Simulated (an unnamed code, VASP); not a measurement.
# MoCl6 in two plane-wave programs, part 2 of 2

Aim: how closely do two programs agree when they are given the same cell, functional and k mesh? The cell is taken from a series of runs on this material, whose earlier steps may have relaxed, scaled, displaced or heated it; both programs get it as it stands.

VASP 6.6.1 and the unnamed code.

So far: The structure; the unnamed code: single point, r2SCAN with rVV10; VASP: single point, r2SCAN with rVV10.

### 4. Differences

Known differences besides the potentials themselves: VASP keeps PBE cores, the unnamed code makes them for the functional; fixed occupations in the unnamed code, narrow Gaussian smearing in VASP; the cutoff is 660 eV in the unnamed code and 440 eV in VASP. Total energies have different zeros and are not compared.

Compared:

```csv
quantity,unnamed code,VASP,difference
gap on the k mesh (eV),0.907,0.923,-0.016
```

A gap on the mesh is an upper bound, since the band edges may lie between its points.

### 5. VASP: single point, r2SCAN with D4

A single point takes one fixed geometry, so differences don't come from the geometry; what else differs is listed under the comparison.

Contents of INCAR:

```
SYSTEM = MoCl6
PREC = Accurate
ENCUT = 440
EDIFF = 1E-06
NELM = 120
ISMEAR = 0
SIGMA = 0.01
LREAL = .FALSE.
ALGO = Normal
METAGGA = R2SCAN
IVDW = 13
VDW_S6 = 1
VDW_S8 = 0.6018749
VDW_A1 = 0.51559235
VDW_A2 = 5.77342911
LASPH = .TRUE.
NBANDS = 35
LORBIT = 11
LWAVE = .FALSE.
LCHARG = .FALSE.
ISIF = 2
GGA_COMPAT = .FALSE.
EFERMI = MIDGAP
LMIXTAU = .TRUE.
KPAR = 2
```

Contents of POSCAR:

```
MoCl6
1.0
    6.1734763146      0.0000000000      0.0000000000
   -3.0867381573      5.3463873181      0.0000000000
    0.0000000000      0.0000000000      5.2159194200
Mo Cl
1 6
Direct
    0.0000000000      0.0000000000      0.5000000000
    0.3036071400      0.3036071400      0.2461246408
    0.0000000000      0.6963928600      0.2461246408
    0.6963928600      0.0000000000      0.2461246408
    0.0000000000      0.3036071400      0.7538753592
    0.3036071400      0.0000000000      0.7538753592
    0.6963928600      0.6963928600      0.7538753592
```

Contents of KPOINTS:

```
Automatic mesh
0
Gamma
6 6 4
0 0 0
```

PAW data sets: Mo_sv and Cl (PBE family, release 64).

Run with:

```bash
mpirun -np 2 vasp_std
```

Numbers of over 12 decimals in the logs are rounded to 6 here.

What it wrote:

```text
[banner, memory and clock lines left out]
running    2 mpi-ranks, on    1 nodes
[...]
[... a notice as in an earlier step ...]

 LDA part: xc-table for (None), standard interpolation
 POSCAR, INCAR and KPOINTS ok, starting setup
[...]
entering main loop
       N       E                     dE             d eps       ncg     rms          rms(c)
DAV:   1     0.342874919812E+03    0.34287E+03   -0.27044E+04  1904   0.128E+03
DAV:   2    -0.637400664496E+02   -0.40661E+03   -0.39916E+03  2242   0.293E+02
DAV:   3    -0.901457644568E+02   -0.26406E+02   -0.26258E+02  1965   0.766E+01
DAV:   4    -0.905119193150E+02   -0.36615E+00   -0.36560E+00  2045   0.104E+01
[...]
DAV:  18    -0.687273879366E+02   -0.67809E-05   -0.49564E-06  1791   0.187E-02    0.316E-03
DAV:  19    -0.687273892271E+02   -0.12904E-05   -0.87202E-07  1032   0.692E-03    0.129E-03
DAV:  20    -0.687273893758E+02   -0.14871E-06   -0.28049E-07  1035   0.447E-03
   1 F= -.69333726E+02 E0= -.69333726E+02  d E =0.000000E+00
```

OUTCAR, selected parts (step 5):

```text
  Edisp (eV):   -0.60634

  Total      -0.25212    -0.25212     2.17887     0.00000    -0.00000     0.00000
  in kB      -2.34639    -2.34639    20.27782     0.00000    -0.00000     0.00000
  external pressure =        5.20 kB  Pullay stress =        0.00 kB

 POSITION                                       TOTAL-FORCE (eV/Angst)
 -----------------------------------------------------------------------------------
      0.00000      0.00000      2.60796         0.000000      0.000000      0.000000
      0.93716      1.62320      1.28377         0.025121      0.043511      0.182672
     -2.14958      3.72319      1.28377         0.025121     -0.043511      0.182672
      4.29916      0.00000      1.28377        -0.050242      0.000000      0.182672
     -0.93716      1.62320      3.93215        -0.025121      0.043511     -0.182672
      1.87431      0.00000      3.93215         0.050242      0.000000     -0.182672
      2.14958      3.72319      3.93215        -0.025121     -0.043511     -0.182672
 -----------------------------------------------------------------------------------
    total drift:                               -0.000000      0.000000      0.000000

  FREE ENERGIE OF THE ION-ELECTRON SYSTEM (eV)
  ---------------------------------------------------
  free  energy   TOTEN  =       -69.3337263382 eV

  energy  without entropy=      -69.3337263382  energy(sigma->0) =      -69.33372634

[... 2 parts as in an earlier step ...]

[... 1 further part left out ...]
[key lines of the parts left out:]
E-fermi :   1.2169
```

The run ends at a pressure of 0.52 GPa, with forces up to 0.19 eV/Å.

### 6. The unnamed code: single point, r2SCAN with D4

The same cell, functional and mesh now go to the unnamed code, which takes its cutoff from its data sets.

The cell is taken from a series of runs on this material, whose earlier steps may have relaxed, scaled, displaced or heated it; both programs get it as it stands.

Contents of input.yaml:

```yaml
crystal:
  lattice:
    - [6.1734763146, 0.0, 0.0]
    - [-3.0867381573, 5.3463873181, 0.0]
    - [0.0, 0.0, 5.21591942]
  atoms:
    - { symbol: Mo, position: [0.0, 0.0, 0.5] }
    - { symbol: Cl, position: [0.30360714, 0.30360714, 0.2461246408] }
    - { symbol: Cl, position: [1.0, 0.69639286, 0.2461246408] }
    - { symbol: Cl, position: [0.69639286, 0.0, 0.2461246408] }
    - { symbol: Cl, position: [1.0, 0.30360714, 0.7538753592] }
    - { symbol: Cl, position: [0.30360714, 0.0, 0.7538753592] }
    - { symbol: Cl, position: [0.69639286, 0.69639286, 0.7538753592] }
kpoints:
  mp_grid: { grid: [6, 6, 4] }
hamiltonian:
  xc: r2scan
  pseudopotentials: { kind: paw, source: dft }
  dispersion: d4
scf:
  occupations: { method: fixed }
  n_extra_bands: 6
  lower_state_search: "off"
  convergence: { dr2_threshold: 1.0e-09 }
output:
  eigenvalues: true
```

Run with:

```bash
dft run input.yaml --threads 4 --pin off --max-ram 18432MiB --backend cpu --events-out ev --progress --plain --runs-dir out
```

What it wrote:

```text
[...]
Crystal: 7 atoms, lattice volume = 172.156 Å³
Basis set: ecut = 660 eV, 6591 PW (Γ), exchange–correlation on 216×216×180 points (64 copies of the dense FFT grid, shifted against one another)
Bands: 34, of which v1, the nominal top of the filled ones, is band 28 counted from 1 (27 counted from 0)
Symmetry: 12 space group operations
[...]
k-points: 24 of 144
[...]
--- Band table (eV; the first three rows and the last of 24) ---
  k-point 0: bands = [... 24 lower, 1.8990, 2.0884, 2.0884, 2.6153, 3.5314, 4.1920, 4.1920, 6.7855, ... 2 higher]
  k-point 1: bands = [... 24 lower, 1.9123, 1.9123, 2.2288, 2.2288, 3.8712, 4.0610, 4.0610, 7.1119, ... 2 higher]
  k-point 2: bands = [... 24 lower, 2.0491, 2.0491, 2.2193, 2.2193, 3.9072, 3.9072, 4.0238, 7.4772, ... 2 higher]
  k-point 23: bands = [... 24 lower, 1.6492, 2.1669, 2.1669, 2.2533, 4.0794, 4.0794, 4.1005, 6.7904, ... 2 higher]
[key lines of the parts left out:]
SCF converged after 11 iterations
Free energy (F): -11475.571447 eV
Fermi energy:    2.615273 eV
```

Elapsed: 11 s, on 4 threads of Arm Neoverse V1, shared host; peak memory 1.2 GiB.

### 7. Differences

The two programs side by side:

```csv
quantity,unnamed code,VASP,difference
gap on the k mesh (eV),0.916,0.932,-0.016
```

A gap on the mesh is an upper bound, since the band edges may lie between its points.

### 8. VASP: single point, r2SCAN

With cell and atoms fixed, the geometry can't cause a difference; cores, projectors, grids and the points listed under the comparison can. The cell compared in this pair holds 178.76 Å³, against 172.16 Å³ for the pair before.

INCAR, as its differences from that of step 5:

```diff
@@ -10,7 +10,2 @@
 METAGGA = R2SCAN
-IVDW = 13
-VDW_S6 = 1
-VDW_S8 = 0.6018749
-VDW_A1 = 0.51559235
-VDW_A2 = 5.77342911
 LASPH = .TRUE.
```

Contents of POSCAR:

```
MoCl6
1.0
    6.1734763146      0.0000000000      0.0000000000
   -3.0867381573      5.3463873181      0.0000000000
    0.0000000000      0.0000000000      5.4159194200
Mo Cl
1 6
Direct
    0.0000000000      0.0000000000      0.5000000000
    0.3036071400      0.3036071400      0.2554997936
    0.0000000000      0.6963928600      0.2554997936
    0.6963928600      0.0000000000      0.2554997936
    0.0000000000      0.3036071400      0.7445002064
    0.3036071400      0.0000000000      0.7445002064
    0.6963928600      0.6963928600      0.7445002064
```

KPOINTS is that of step 5.

Run with:

```bash
mpirun -np 2 vasp_std
```

What it wrote:

```text
[... set-up lines as in an earlier step ...]
 entering main loop
       N       E                     dE             d eps       ncg     rms          rms(c)
DAV:   1     0.343284980640E+03    0.34328E+03   -0.26831E+04  1912   0.127E+03
DAV:   2    -0.637553041033E+02   -0.40704E+03   -0.39975E+03  2255   0.290E+02
DAV:   3    -0.903116416163E+02   -0.26556E+02   -0.26413E+02  1973   0.765E+01
DAV:   4    -0.906944422520E+02   -0.38280E+00   -0.38211E+00  2053   0.105E+01
[...]
DAV:  16    -0.688371289069E+02   -0.12811E-03   -0.10212E-04  1770   0.886E-02    0.172E-02
DAV:  17    -0.688371393284E+02   -0.10422E-04   -0.33414E-06  1879   0.150E-02    0.737E-03
DAV:  18    -0.688371388672E+02    0.46124E-06   -0.70567E-06  1779   0.218E-02
   1 F= -.68837139E+02 E0= -.68837139E+02  d E =0.000000E+00
```

From OUTCAR (step 8):

```text
  Total        0.0946547      0.0946547      1.1253346      0.0000000     -0.0000000     -0.0000000
  in kB        0.8483803      0.8483803     10.0862530      0.0000000     -0.0000000     -0.0000000
  external PRESSURE =       3.9276712 kB  Pullay stress =       0.0000000 kB

 POSITION                                       TOTAL-FORCE (eV/Angst)
 -----------------------------------------------------------------------------------
      0.00000      0.00000      2.70796        -0.000000      0.000000     -0.000000
      0.93716      1.62320      1.38377         0.016358      0.028332      0.047175
     -2.14958      3.72319      1.38377         0.016358     -0.028332      0.047175
      4.29916      0.00000      1.38377        -0.032715      0.000000      0.047175
     -0.93716      1.62320      4.03215        -0.016358      0.028332     -0.047175
      1.87431      0.00000      4.03215         0.032715      0.000000     -0.047175
      2.14958      3.72319      4.03215        -0.016358     -0.028332     -0.047175
 -----------------------------------------------------------------------------------
    total drift:                               -0.000000      0.000000      0.000000

  FREE ENERGIE OF THE ION-ELECTRON SYSTEM (eV)
  ---------------------------------------------------
  free  energy   TOTEN  =       -68.8371388672 eV

  energy  without entropy=      -68.8371388672  energy(sigma->0) =      -68.83713887

[... 1 part as in an earlier step ...]

[... 2 further parts left out ...]
[key lines of the parts left out:]
E-fermi :   0.7739
```

The run ends at a pressure of 0.39 GPa, with forces up to 0.057 eV/Å.

### 9. The unnamed code: single point, r2SCAN

The same cell, functional and mesh now go to the unnamed code, which takes its cutoff from its data sets.

The cell is taken from a series of runs on this material, whose earlier steps may have relaxed, scaled, displaced or heated it; both programs get it as it stands.

input.yaml, the sections that differ from step 6:

```yaml
crystal:
  lattice:
    - [6.1734763146, 0.0, 0.0]
    - [-3.0867381573, 5.3463873181, 0.0]
    - [0.0, 0.0, 5.41591942]
  atoms:
    - { symbol: Mo, position: [0.0, 0.0, 0.5] }
    - { symbol: Cl, position: [0.30360714, 0.30360714, 0.2554997936] }
    - { symbol: Cl, position: [1.0, 0.69639286, 0.2554997936] }
    - { symbol: Cl, position: [0.69639286, 0.0, 0.2554997936] }
    - { symbol: Cl, position: [1.0, 0.30360714, 0.7445002064] }
    - { symbol: Cl, position: [0.30360714, 0.0, 0.7445002064] }
    - { symbol: Cl, position: [0.69639286, 0.69639286, 0.7445002064] }
hamiltonian:
  xc: r2scan
  pseudopotentials: { kind: paw, source: dft }
# kpoints, scf, output: as in step 6
```

Run with:

```bash
dft run input.yaml --threads 4 --pin off --max-ram 18432MiB --backend cpu --events-out ev --progress --plain --runs-dir out
```

What it wrote:

```text
[...]
Crystal: 7 atoms, lattice volume = 178.757 Å³
Basis set: ecut = 660 eV, 6845 PW (Γ), exchange–correlation on 216×216×192 points (64 copies of the dense FFT grid, shifted against one another)
Bands: 34, of which v1, the nominal top of the filled ones, is band 28 counted from 1 (27 counted from 0)
Symmetry: 12 space group operations
[...]
k-points: 24 of 144
[...]
--- Band table (eV; the first three rows and the last of 24) ---
  k-point 0: bands = [... 24 lower, 1.4932, 1.6750, 1.6750, 2.0046, 3.1170, 3.7050, 3.7050, 6.4203, ... 2 higher]
  k-point 1: bands = [... 24 lower, 1.5578, 1.5578, 1.7579, 1.7579, 3.4041, 3.5976, 3.5976, 6.6833, ... 2 higher]
  k-point 2: bands = [... 24 lower, 1.6382, 1.6382, 1.6418, 1.6418, 3.4753, 3.4753, 3.5503, 6.9766, ... 2 higher]
  k-point 23: bands = [... 24 lower, 1.2087, 1.7066, 1.7066, 1.8346, 3.6070, 3.6070, 3.6247, 6.4072, ... 2 higher]
[key lines of the parts left out:]
SCF converged after 11 iterations
Free energy (F): -11475.072824 eV
Fermi energy:    2.004644 eV
```

It took 13 s on 4 threads of Arm Neoverse V1, shared host; peak memory 1.3 GiB.

### 10. Side by side

The two programs side by side:

```csv
quantity,unnamed code,VASP,difference
gap on the k mesh (eV),1.112,1.128,-0.015
```

A gap on the mesh is an upper bound, since the band edges may lie between its points.

### 11. Summary of results

```yaml
difference_in_gap_on_the_k_mesh_single_point_r2scan_with_rvv10: -0.016 eV
difference_in_gap_on_the_k_mesh_single_point_r2scan_with_d4: -0.016 eV
difference_in_gap_on_the_k_mesh_single_point_r2scan: -0.015 eV
```

What this shows: The difference in gap on the k mesh is -0.016 eV (single point, r2SCAN with rVV10), within the 0.08 eV picked in this series as the mark of a large difference. 4 further pairs of this series are not shown here. Such differences can come from data sets, numerical settings and the points named under the comparisons, not from the functional's error against experiment.

[Lines on the potential files, build, host, timing and source positions are cut from VASP's logs without a mark.]

[Logs are printed without paths, hosts, clocks, repeated set-up lines and the standing remarks that a program may print on its own settings, such as how far it seeks lower states.]

[Hosts, paths, dates, database ids (printed as entryN), source tags and the programs' standing remarks are cut or masked in the printed files.]

[VASP runs that did not converge can be left out without a line of their own.]
